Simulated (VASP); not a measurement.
A run of VASP 6.6.1:

File INCAR:

```
SYSTEM = ScSi
  ALGO = Normal
  EDIFF = 1E-7
  ENCUT = 520
  GGA = PE
  ISIF = 2
  ISMEAR = -1
  LASPH = .TRUE.
  LCHARG = .FALSE.
  LREAL = .FALSE.
  LWAVE = .FALSE.
  NBANDS = 23
  NELM = 100
  PREC = Accurate
  SIGMA = 0.05
```

Contents of KPOINTS:

```
k-points
0
G
  7 7 7
  0 0 0
```

POSCAR

```
ScSi
1.0
    1.9969585645     -4.9534918553      0.0000000000
    1.9969585645      4.9534918553      0.0000000000
    0.0000000000      0.0000000000      3.6674488900
Sc Si
2 2
Direct
    0.8607929700      0.1392070300      0.2500000000
    0.1392070300      0.8607929700      0.7500000000
    0.5805639400      0.4194360600      0.2500000000
    0.4194360600      0.5805639400      0.7500000000
```

Potentials or basis: VASP PAW PBE potentials, release 64 (Sc_sv, Si).

Command:

```bash
$ cat potpaw_PBE.64/Sc_sv/POTCAR potpaw_PBE.64/Si/POTCAR > POTCAR
$ mpirun -np 1 vasp_std > vasp.out
```

Hardware: 1 thread of Intel(R) Xeon(R) Platinum 8488C (Sapphire Rapids) (shared host).

**Question.** Estimate the wall time of this run.

**Answer.** Run time: 100 s on 1 thread of Intel(R) Xeon(R) Platinum 8488C (Sapphire Rapids), with other jobs on the host, peak memory 0.26 GiB. Counts: scf iterations 15, k points 64.
